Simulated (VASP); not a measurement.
# Gap, carriers and strain in CdCl2 (R-3m), part 11 of 11

Aim: the gap of CdCl2, the masses at its band edges and their response to strain. The start is a cell from a database of measured crystal structures.

VASP 6.6.1, plane waves and PAW; the level of theory is named at each step.

So far, least gap on mesh and path (eV): step 3 (bands on a dense mesh) 3.39; step 16 (k-mesh 8×8×8, points per path segment 16, strain along x 0.5 %) 3.38; step 18 (k-mesh 8×8×8, points per path segment 16, strain along y -0.5 %) 3.40; step 20 (k-mesh 8×8×8, points per path segment 16, strain along y 0.5 %) 3.37; step 24 (k-mesh 8×8×8, points per path segment 16, strain along z 0.5 %) 3.40.

The database entry behind the starting cell has ideal inner coordinates that were not refined, so it need not match the best structure at ambient conditions.

## (26) Orbitals for bands with HSE06

This step: PBE; plane waves and PAW (Cd, Cl) (VASP 6.6.1).

The hybrid starts from PBE orbitals, which saves many expensive cycles.

The input, INCAR:

```
SYSTEM = CdCl2
PREC = Accurate
ENCUT = 400
EDIFF = 1E-05
NELM = 100
ISMEAR = 0
SIGMA = 0.02
LREAL = .FALSE.
ALGO = Normal
GGA = PE
NBANDS = 19
LORBIT = 11
LWAVE = .TRUE.
LCHARG = .FALSE.
KPAR = 4
```

The input, POSCAR:

```
CdCl2
1.0
    1.9250000420      1.1113992930      5.8200000000
   -1.9250000420      1.1113992930      5.8200000000
    0.0000000000     -2.2227985850      5.8200000000
Cd Cl
1 2
Direct
    0.0000000000      0.0000000000      0.0000000000
    0.2525217022      0.2525217022      0.2525217022
    0.7474782978      0.7474782978      0.7474782978
```

The input, KPOINTS:

```
Automatic mesh
0
Gamma
4 4 4
0 0 0
```

Potentials, in the order of the species: Cd and Cl (PBE family, release 64).

Run with:

```console
mpirun -np 4 vasp_std
```

What it wrote:

```text
[banner, memory and clock lines left out]
running    4 mpi-ranks, on    1 nodes
 distrk:  each k-point on    1 cores,    4 groups
 distr:  one band on    1 cores,    1 groups

 POSCAR found type information on POSCAR CdCl
 POSCAR found :  2 types and       3 ions
 LDA part: xc-table for (Slater+PW92), standard interpolation
 POSCAR, INCAR and KPOINTS ok, starting setup
 FFT: planning ... GRIDC
 FFT: planning ... GRID_SOFT
 FFT: planning ... GRID
 WAVECAR not read
 entering main loop
       N       E                     dE             d eps       ncg     rms          rms(c)
DAV:   1     0.162416434466E+03    0.16242E+03   -0.11334E+04   494   0.101E+03
DAV:   2     0.139374233223E+01   -0.16102E+03   -0.15710E+03   614   0.271E+02
DAV:   3    -0.817493671892E+01   -0.95687E+01   -0.95387E+01   579   0.679E+01
DAV:   4    -0.826771724197E+01   -0.92781E-01   -0.92754E-01   632   0.714E+00
DAV:   5    -0.826885672418E+01   -0.11395E-02   -0.11395E-02   601   0.746E-01    0.834E+00
DAV:   6    -0.766885246207E+01    0.60000E+00   -0.10313E+00   553   0.135E+01    0.686E+00
DAV:   7    -0.762845028317E+01    0.40402E-01   -0.35267E-01   561   0.443E+00    0.335E+00
DAV:   8    -0.762784532360E+01    0.60496E-03   -0.65961E-02   574   0.307E+00    0.608E-01
DAV:   9    -0.762663959269E+01    0.12057E-02   -0.79417E-03   563   0.125E+00    0.241E-01
DAV:  10    -0.762683350740E+01   -0.19391E-03   -0.85231E-04   568   0.206E-01    0.427E-02
DAV:  11    -0.762684409929E+01   -0.10592E-04   -0.15048E-04   563   0.153E-01    0.328E-02
DAV:  12    -0.762686293119E+01   -0.18832E-04   -0.26532E-05   512   0.407E-02    0.622E-03
DAV:  13    -0.762686293330E+01   -0.21128E-08   -0.21830E-06   286   0.183E-02
   1 F= -.76268629E+01 E0= -.76268629E+01  d E =-.138716E-13
 writing wavefunctions
```

Wall time 6.8 s (4 MPI ranks of AMD EPYC 9R45, shared host); peak memory 0.9 GiB.

OUTCAR, selected parts (step 26):

```text
   k-points           NKPTS =     13   k-points in BZ     NKDIM =     13   number of bands    NBANDS=     19

   NELECT =      26.0000    total number of electrons

 E-fermi :  -0.1851

 k-point     1 :       0.0000    0.0000    0.0000
  band No.  band energies     occupation
    ...
      9      -0.9668      2.00000
     10      -0.9668      2.00000
     11      -0.4984      2.00000
     12      -0.4984      2.00000
     13      -0.4877      2.00000
     14       3.2521      0.00000
     15       5.8807      0.00000
     16       8.7544      0.00000
     17       8.7544      0.00000
     18      10.7658      0.00000
    ...

  Total        1.2578068      1.2578068      1.2439888      0.0000000      0.0000000      0.0000000
  in kB       26.9742524     26.9742524     26.6779196      0.0000000      0.0000000      0.0000000
  external PRESSURE =      26.8754748 kB  Pullay stress =       0.0000000 kB

 POSITION                                       TOTAL-FORCE (eV/Angst)
 -----------------------------------------------------------------------------------
      0.00000      0.00000      0.00000         0.000000      0.000000      0.000000
      0.00000      0.00000      4.40903        -0.000000     -0.000000     -0.245593
      0.00000      0.00000     13.05097        -0.000000      0.000000      0.245593
 -----------------------------------------------------------------------------------
    total drift:                               -0.000000     -0.000000      0.000000

  FREE ENERGIE OF THE ION-ELECTRON SYSTEM (eV)
  ---------------------------------------------------
  free  energy   TOTEN  =        -7.6268629333 eV

  energy  without entropy=       -7.6268629333  energy(sigma->0) =       -7.62686293

[... 6 parts as in an earlier step ...]

[... 10 further parts left out ...]
```

Numbers from this step:

```yaml
bands: 19
irreducible_k_points: 13
free_energy_toten: -7.627 eV
fermi_energy: -0.1851 eV
pressure: 2.688 GPa
gap_on_the_k_mesh: 3.536 eV
least_direct_gap_on_the_k_mesh: 3.740 eV
```

Force by atom:

```
atom  x (eV/Å)  y (eV/Å)  z (eV/Å)   size
 Cd1     0.000     0.000     0.000  0.000
 Cl2     0.000     0.000    -0.246  0.246
 Cl3     0.000     0.000     0.246  0.246
```

At this level the gap is 3.54 eV on the k-mesh of the self-consistent run, which can miss the band edges.

## (27) Bands with HSE06

This step: HSE06; plane waves and PAW (Cd, Cl) (VASP 6.6.1).

A quarter of screened exact exchange corrects much of the semilocal gap error; its cost forces a coarser mesh.

The input, INCAR:

```
SYSTEM = CdCl2
PREC = Accurate
ENCUT = 400
EDIFF = 1E-06
NELM = 100
ISMEAR = 0
SIGMA = 0.02
LREAL = .FALSE.
ALGO = Normal
LHFCALC = .TRUE.
AEXX = 0.25
GGA = PE
HFSCREEN = 0.2
LASPH = .TRUE.
NBANDS = 19
PRECFOCK = Fast
LORBIT = 11
LWAVE = .FALSE.
LCHARG = .FALSE.
KPAR = 4
ISIF = 2
```

POSCAR is that of step 26.

KPOINTS is that of step 26.

The input, KPOINTS_OPT:

```
Line mode
8
Line-mode
Reciprocal
  0.00000000   0.00000000   0.00000000 GAMMA
  0.50000000   0.00000000   0.00000000 L

  0.50000000   0.00000000   0.00000000 L
  0.50000000   0.19097768  -0.19097768 B1

  0.80902232   0.50000000   0.19097768 B
  0.50000000   0.50000000   0.50000000 Z

  0.50000000   0.50000000   0.50000000 Z
  0.00000000   0.00000000   0.00000000 GAMMA

  0.00000000   0.00000000   0.00000000 GAMMA
  0.34548884   0.00000000  -0.34548884 X

  0.65451116   0.34548884   0.00000000 Q
  0.50000000   0.50000000   0.00000000 F

  0.50000000   0.50000000   0.00000000 F
  0.65451116   0.65451116   0.19097768 P1

  0.65451116   0.65451116   0.19097768 P1
  0.50000000   0.50000000   0.50000000 Z

  0.50000000   0.00000000   0.00000000 L
  0.80902232   0.34548884   0.34548884 P
```

The run starts from files that an earlier step left in the folder.

Run with:

```console
mpirun -np 4 vasp_std
```

What it wrote:

```text
[banner, memory and clock lines left out]
running    4 mpi-ranks, on    1 nodes
 distrk:  each k-point on    1 cores,    4 groups
 distr:  one band on    1 cores,    1 groups

 POSCAR found type information on POSCAR CdCl
 POSCAR found :  2 types and       3 ions
 LDA part: xc-table for (Slater+PW92), standard interpolation
 found WAVECAR, reading the header
 POSCAR, INCAR and KPOINTS ok, starting setup
 FFT: planning ... GRIDC
 FFT: planning ... GRID_SOFT
 FFT: planning ... GRID
 reading WAVECAR
 the WAVECAR file was read successfully
 initial charge from wavefunction
 entering main loop
       N       E                     dE             d eps       ncg     rms          rms(c)
DAV:   1    -0.977850755778E+01   -0.97785E+01   -0.45474E-01   494   0.568E+00    0.150E+00
DAV:   2    -0.978389313686E+01   -0.53856E-02   -0.34609E-02   550   0.197E+00    0.911E-01
DAV:   3    -0.978255536869E+01    0.13378E-02   -0.32872E-03   620   0.571E-01    0.549E-01
DAV:   4    -0.978233361563E+01    0.22175E-03   -0.53596E-04   561   0.203E-01    0.335E-01
DAV:   5    -0.978228211090E+01    0.51505E-04   -0.69163E-05   536   0.756E-02    0.200E-01
DAV:   6    -0.978226331388E+01    0.18797E-04   -0.13820E-05   549   0.346E-02    0.119E-01
DAV:   7    -0.978225701132E+01    0.63026E-05   -0.52539E-06   554   0.196E-02    0.702E-02
DAV:   8    -0.978225496744E+01    0.20439E-05   -0.16700E-06   416   0.113E-02    0.416E-02
DAV:   9    -0.978225425828E+01    0.70916E-06   -0.64785E-07   256   0.732E-03
   1 F= -.97822543E+01 E0= -.97822543E+01  d E =-.154435E-26
 Start KPOINTS_OPT (optional k-point list driver)
k-point batch [1-13\72]
       N       E                     dE             ncg
DAV:   1     0.266899896900E+03   -0.70035E+04      502
DAV:   2    -0.213759697030E+04   -0.24045E+04      572
DAV:   3    -0.233668172796E+04   -0.19908E+03      570
DAV:   4    -0.234071782564E+04   -0.40361E+01      632
DAV:   5    -0.234076485244E+04   -0.47027E-01      656
DAV:   6    -0.234076553391E+04   -0.68146E-03      658
DAV:   7    -0.234076554742E+04   -0.13512E-04      643
DAV:   8    -0.234076554774E+04   -0.31924E-06      523
[...]
k-point batch [66-72\72]
       N       E                     dE             ncg
DAV:   1     0.243477442530E+04   -0.51453E+04      266
DAV:   2     0.111044022995E+04   -0.13243E+04      319
DAV:   3     0.100472248766E+04   -0.10572E+03      299
DAV:   4     0.100265226707E+04   -0.20702E+01      337
DAV:   5     0.100262595704E+04   -0.26310E-01      356
DAV:   6     0.100262557877E+04   -0.37827E-03      352
DAV:   7     0.100262557148E+04   -0.72857E-05      346
DAV:   8     0.100262557132E+04   -0.16367E-06      263
```

Elapsed: 18 min, on 4 MPI ranks; peak memory 1.4 GiB; 70 min of CPU time.

From OUTCAR (step 27):

```text
   k-points           NKPTS =     13   k-points in BZ     NKDIM =     64   number of bands    NBANDS=     19

   NELECT =      26.0000    total number of electrons

  exchange ACFDT corr.  =         0.00000000  see jH, gK, PRB 81, 115126

 E-fermi :  -1.1149

 k-point     1 :       0.0000    0.0000    0.0000
  band No.  band energies     occupation
    ...
      9      -1.9317      2.00000
     10      -1.9317      2.00000
     11      -1.4766      2.00000
     12      -1.4766      2.00000
     13      -1.4503      2.00000
     14       3.7041      0.00000
     15       6.2701      0.00000
     16       9.3348      0.00000
     17       9.3348      0.00000
     18      11.3897      0.00000
    ...

  Total        0.6571221      0.6571221      0.6674945     -0.0000000      0.0000000      0.0000000
  in kB       14.0922894     14.0922894     14.3147305     -0.0000000      0.0000000      0.0000000
  external PRESSURE =      14.1664364 kB  Pullay stress =       0.0000000 kB

 POSITION                                       TOTAL-FORCE (eV/Angst)
 -----------------------------------------------------------------------------------
      0.00000      0.00000      0.00000        -0.000000     -0.000000     -0.000000
      0.00000      0.00000      4.40903         0.000000     -0.000000     -0.078805
      0.00000      0.00000     13.05097         0.000000      0.000000      0.078805
 -----------------------------------------------------------------------------------
    total drift:                                0.000000     -0.000000      0.000000

  FREE ENERGIE OF THE ION-ELECTRON SYSTEM (eV)
  ---------------------------------------------------
  free  energy   TOTEN  =        -9.7822542583 eV

  energy  without entropy=       -9.7822542583  energy(sigma->0) =       -9.78225426

[... 7 parts as in an earlier step ...]

[... 9 further parts left out ...]
```

The k-mesh is coarse for exact exchange; levels may shift by about 0.1 eV on a finer one.

This step gave:

| Quantity | Value |
| --- | --- |
| SCF cycles | 9 |
| free energy (TOTEN) | -9.782 eV |
| Fermi energy | -1.115 eV |
| pressure | 1.417 GPa |
| least gap on mesh and path | 4.966 eV |
| least direct gap on mesh and path | 5.154 eV |

The electronic bands at the labelled points (eV, zero at the valence-band top; v1 is the highest filled band, c1 the lowest empty one):

```
          point     v4     v3     v2     v1    c1    c2     c3     c4
              Γ  -0.67  -0.21  -0.21  -0.19  4.97  7.53  10.60  10.60
0.57 of the way  -1.48  -1.23  -0.33  -0.29  6.56  8.74  10.15  11.60
              L  -1.62  -1.58  -0.68  -0.32  6.61  8.89  11.03  11.38
0.57 of the way  -2.13  -1.94  -0.49  -0.44  6.98  9.97  10.75  10.80
             B1  -2.21  -1.75  -0.46  -0.33  6.92  9.68  10.13  11.10
      jump to B  -2.21  -1.75  -0.46  -0.33  6.92  9.68  10.13  11.10
0.43 of the way  -1.50  -0.88  -0.67  -0.25  6.68  9.44   9.92  10.76
              Z  -0.80  -0.80  -0.10  -0.10  6.10  7.60  10.93  10.93
0.57 of the way  -0.73  -0.59  -0.16  -0.16  5.39  7.58  10.71  10.71
              Γ  -0.67  -0.21  -0.21  -0.19  4.97  7.53  10.60  10.60
0.57 of the way  -2.09  -1.21  -0.76   0.00  6.82  9.19  10.05  11.28
              X  -2.39  -1.77  -0.45  -0.36  6.95  9.84  10.07  11.33
      jump to Q  -2.39  -1.77  -0.45  -0.36  6.95  9.84  10.07  11.33
0.43 of the way  -2.09  -1.30  -0.38  -0.16  6.52  8.92  10.18  10.99
              F  -1.77  -1.21  -0.07   0.00  6.03  8.09  10.38  11.17
0.43 of the way  -1.76  -1.22  -0.08  -0.04  6.06  8.15  10.41  11.20
             P1  -1.72  -1.25  -0.22  -0.12  6.17  8.38  10.53  11.33
0.57 of the way  -1.13  -0.96  -0.61  -0.10  6.52  8.66  10.23  11.36
              Z  -0.80  -0.80  -0.10  -0.10  6.10  7.60  10.93  10.93
      jump to L  -1.62  -1.58  -0.68  -0.32  6.61  8.89  11.03  11.38
0.43 of the way  -1.62  -1.52  -0.56  -0.27  6.49  8.80  10.92  11.19
              P  -1.72  -1.25  -0.22  -0.12  6.17  8.38  10.53  11.33
```

Of the projections kept (Cd, Cl), the largest for each band there; the rest of the weight can lie on other orbitals:

```
point       v4       v3       v2       v1       c1       c2       c3       c4
    Γ  Cl 0.97  Cl 0.87  Cl 0.87  Cl 0.99  Cd 0.54  Cd 0.72  Cd 0.94  Cd 0.94
    L  Cl 0.95  Cl 0.93  Cl 0.89  Cl 0.88  Cd 0.65  Cd 0.58  Cd 0.51  Cl 0.54
   B1  Cl 0.87  Cl 0.91  Cl 0.91  Cl 0.90  Cd 0.62  Cd 0.61  Cl 0.59  Cl 0.55
    B  Cl 0.87  Cl 0.91  Cl 0.91  Cl 0.90  Cd 0.62  Cd 0.61  Cl 0.59  Cl 0.55
    Z  Cl 0.97  Cl 0.97  Cl 0.87  Cl 0.87  Cl 0.51  Cd 0.58  Cd 0.93  Cd 0.93
    Γ  Cl 0.97  Cl 0.87  Cl 0.87  Cl 0.99  Cd 0.54  Cd 0.72  Cd 0.94  Cd 0.94
```

Force by atom:

```
atom  x (eV/Å)  y (eV/Å)  z (eV/Å)    size
 Cd1    0.0000    0.0000    0.0000  0.0000
 Cl2    0.0000    0.0000   -0.0788  0.0788
 Cl3    0.0000    0.0000    0.0788  0.0788
```

At this level the gap is 4.97 eV.

## (28) Summary of results

| Quantity | Value |
| --- | --- |
| gap, PBEsol | 3.39 eV |
| gap with spin-orbit coupling | 3.38 eV |
| gap, HSE06 without spin-orbit coupling | 4.97 eV |
| electron masses, over the table's valid entries, with spin-orbit coupling | 0.34 to 0.40 electron masses |
| hole masses, over the table's valid entries, with spin-orbit coupling | 0.82 to 2.3 electron masses |
| mean electronic dielectric constant | 3.50 |

In words: In this R-3m structure the PBEsol gap is 3.39 eV and indirect; the smallest direct gap is 3.60 eV. Spin-orbit coupling changes the gap by -7 meV on the same mesh. HSE06, on a coarser mesh, gives 4.97 eV, 1.58 eV more. The masses of the two step lengths differ by up to 6 %, so the edges with valid masses are near parabolic there; other directions were not tested. Stretching all axes by 0.5 % moves the gap by -11 meV. Where a small direct gap sets a mass, a semilocal functional that makes the gap too small makes the mass too light; phonons, excitons and temperature are left out.

[Lines on the potential files, build, host, timing and source positions are cut from VASP's logs without a mark.]

[Logs are printed without paths, hosts, clocks, repeated set-up lines and the standing remarks that a program may print on its own settings, such as how far it seeks lower states.]

[Hosts, paths, dates, database ids (printed as entryN), source tags and the programs' standing remarks are cut or masked in the printed files.]

[In band tables of VASP the shares of atoms and orbitals are scaled to a sum of 1 inside the atoms' spheres.]

[Gaps and slopes under strain along one axis are those of the sampled path and mesh points; where strain splits equal valleys, another of them can be the edge.]
